PBEsol contains no dispersion term, yet in Bi$_2$Te$_3$, whose layers are held together partly by dispersion, it makes the stacking axis $c$ too short. Plain PBE, which lacks the term too and was run with coarser settings, makes it 5.0 % too long.

The measured lattice constants come from "Electronic Structure and Transport Properties of Bi2Te3 and Bi2Se3 Single Crystals" (2023, doi:10.3390/mi14101888). The crystal, of composition Bi$_{2.02}$Te$_{2.98}$, was ground for X-ray diffraction. The temperature is not stated, presumably that of the room, and no error is given for either constant.

| quantity, as the paper describes it | measured | unit | conditions | method | source |
| --- | --- | --- | --- | --- | --- |
| a, hexagonal setting | 4.389 | Å | – | X-ray diffraction | this paper |
| c, hexagonal setting | 30.483 | Å | – | X-ray diffraction | this paper |

The target is a mean miss of 0.5 % or less over $a$ and $c$. The calculations treat a perfect, stoichiometric crystal and hold the nuclei static, whereas zero-point motion and heat lengthen such a lattice by roughly 0.3 to 0.6 %, a range recalled for crystals of this kind and not computed here, so closer agreement would mean little. The paper's own PBE calculations, with spin-orbit coupling, took experimental structures as input and offer no relaxed cell for comparison.

The climb, made with VASP, starts with PBE on a coarse 4×4×4 mesh at 300 eV with the dataset `Bi`, for a quick first cell. PBEsol, a gradient functional adjusted for the equilibrium of solids, follows at 7×7×7 and 600 eV with `Bi_d`, which also treats the outer d electrons of bismuth as valence.

| quantity | unit | measured | PBE, coarse k mesh, 300 eV: value, miss | PBEsol: value, miss |
| --- | --- | --- | --- | --- |
| Lattice constant a | Å | 4.389 | 4.446, +0.057 (+1.3 %) | 4.383, −0.006 (−0.1 %) |
| Lattice constant c | Å | 30.483 | 32.004, +1.521 (+5.0 %) | 30.252, −0.231 (−0.8 %) |

PBE misses by 3.1 % on average and fails. Thermal expansion would only add to the error. The low cutoff is an unlikely culprit, since an incomplete basis usually shrinks a relaxed cell; the coarse mesh and the simpler bismuth dataset are less easily cleared. Another PBE relaxation, at 7×7×7 and 600 eV with `Bi_d`, ran out of time with forces of up to 0.0562 eV/Å left. Its cell had grown from 169.36 to 178.18 Å$^3$ and was still growing, but most of that growth lay in the plane: the layer repeat $c/3$ stood at 10.3145 Å, against 10.6681 Å in the coarse run. Theory points to PBE's habit of stretching bonds between heavy atoms, which shows in $a$, and to the missing attraction between layers, which shows in $c$. The next rung should cure the first and may ease the second.

PBEsol brings the mean miss to 0.45 % and the climb stops. Its final relaxation is printed here.

Input file:

```
=== INCAR ===
  ALGO = Normal
  EDIFF = 1E-7
  EDIFFG = -0.005
  ENCUT = 600
  GGA = PS
  IBRION = 2
  ISIF = 3
  ISMEAR = 0
  LASPH = True
  LCHARG = False
  LREAL = False
  LWAVE = False
  NELM = 80
  NSW = 90
  PREC = Accurate
  SIGMA = 0.03
=== KPOINTS ===
k-points
0
Gamma
  7 7 7
=== POSCAR ===
Bi2Te3
1.0
    2.1913939443      1.2652018836     10.0838518283
   -2.1913939443      1.2652018836     10.0838518283
    0.0000000000     -2.5304037673     10.0838518283
  Bi              Te
     2     3
Direct
     0.3999745826303973    0.3999745826303973    0.3999745826303973
     0.6000254173696027    0.6000254173696027    0.6000254173696028
     0.0000000000000000    0.0000000000000000    0.0000000000000000
     0.2096369417028061    0.2096369417028061    0.2096369417028061
     0.7903630582971940    0.7903630582971940    0.7903630582971940
=== PAW datasets ===
Bi_d Te (PBE set)
[the cell comes from an earlier relaxation]
```

Run as:

```
mpirun -np 1 vasp_std > vasp.out
```

What it prints ([...] marks what is left out):

```
--- OSZICAR ---
N       E                     dE             d eps       ncg     rms          rms(c)
[...]
DAV:  14    -0.202972541420E+02    0.34724E-06   -0.24213E-06  2764   0.735E-03    0.221E-03
DAV:  15    -0.202972541063E+02    0.35759E-07   -0.41724E-07  2336   0.301E-03
   1 F= -.20297254E+02 E0= -.20297254E+02  d E =-.202973E+02
--- OUTCAR ---
 Subroutine INISYM returns: Found 12 space group operations
 Found     44 irreducible k-points:
[...]
  in kB       -0.0252197     -0.0252197     -0.0061616      0.0000000      0.0000000      0.0000000
  external PRESSURE =      -0.0188670 kB  Pullay stress =       0.0000000 kB
[...]
 VOLUME and BASIS-vectors are now :
  energy-cutoff  :      600.00
  volume of cell :      167.75
      direct lattice vectors                 reciprocal lattice vectors
     2.191393944  1.265201884 10.083851828     0.228165274  0.131731282  0.033056151
    -2.191393944  1.265201884 10.083851828    -0.228165274  0.131731282  0.033056151
     0.000000000 -2.530403767 10.083851828     0.000000000 -0.263462565  0.033056151
[...]
 POSITION                                       TOTAL-FORCE (eV/Angst)
      0.00000     -0.00000     12.09985         0.000000      0.000000     -0.003120
      0.00000     -0.00000     18.15170         0.000000     -0.000000      0.003120
      0.00000      0.00000      0.00000         0.000000     -0.000000     -0.000000
      0.00000     -0.00000      6.34184         0.000000     -0.000000      0.000558
      0.00000     -0.00000     23.90971         0.000000      0.000000     -0.000558
[...]
  FREE ENERGIE OF THE ION-ELECTRON SYSTEM (eV)
  free  energy   TOTEN  =       -20.2972541063 eV
  energy  without entropy=      -20.2972541045  energy(sigma->0) =      -20.29725411
[...]
 reached required accuracy - stopping structural energy minimisation
[...]
```

The run used 36 min of wall time (35 min of CPU time) on 1 MPI rank of Intel Xeon Platinum 8488C (Sapphire Rapids), shared host; peak memory 1.2 GiB.

`GGA = PS` selects PBEsol and `ISIF = 3` frees the cell along with the atoms. The line "reached required accuracy" and a pressure of −0.019 kB show that the cell has settled. In the direct lattice vectors, $c$ is three times the common third component, 10.0839 Å, and $a$ is twice 2.1914 Å.

The agreement is only partly earned. Allowing 0.3 to 0.6 % for expansion across the layers leaves $c$ short by 0.2 to 0.5 %, while a similar allowance in the plane could turn the near-perfect $a$ slightly too long. Most of the shortfall seems to lie inside the layers rather than between them: the two Bi–Te distances and the Te–Te contact across the gap are 3.063, 3.235 and 3.628 Å, against 3.07, 3.25 and 3.64 Å in the deposited structure used as the start. Spin-orbit coupling, absent from the input, might lengthen these bonds, but that is conjecture; a PBEsol relaxation including it would decide.

PBE with the D3(BJ) dispersion correction was also run, at PBEsol's mesh and cutoff, and lacks neither row.

| quantity | unit | measured | PBE+D3(BJ): value, miss |
| --- | --- | --- | --- |
| Lattice constant a | Å | 4.389 | 4.386, −0.003 (−0.1 %) |
| Lattice constant c | Å | 30.483 | 30.276, −0.207 (−0.7 %) |

It meets the target too, and its $c$ lies only 0.024 Å from PBEsol's, far too little to rank the two. The drop from plain PBE's 32.004 Å suggests missing dispersion as the main fault there but does not show it: the mesh, the cutoff and the bismuth dataset changed as well, and the unfinished PBE run at these same settings stood less than halfway from this $c$ to the coarse one. An LDA relaxation timed out with its cell smaller than at the start, and the AM05 and RPBE relaxations did not finish, so none of these can be judged.

PBEsol reaches the target for Bi$_2$Te$_3$, but on the strength of $a$, since $c$ alone misses by 0.8 %. Its layer spacing is usable, yet it is no evidence that the functional describes the dispersion between the layers.

Results with r2SCAN are not shown here.
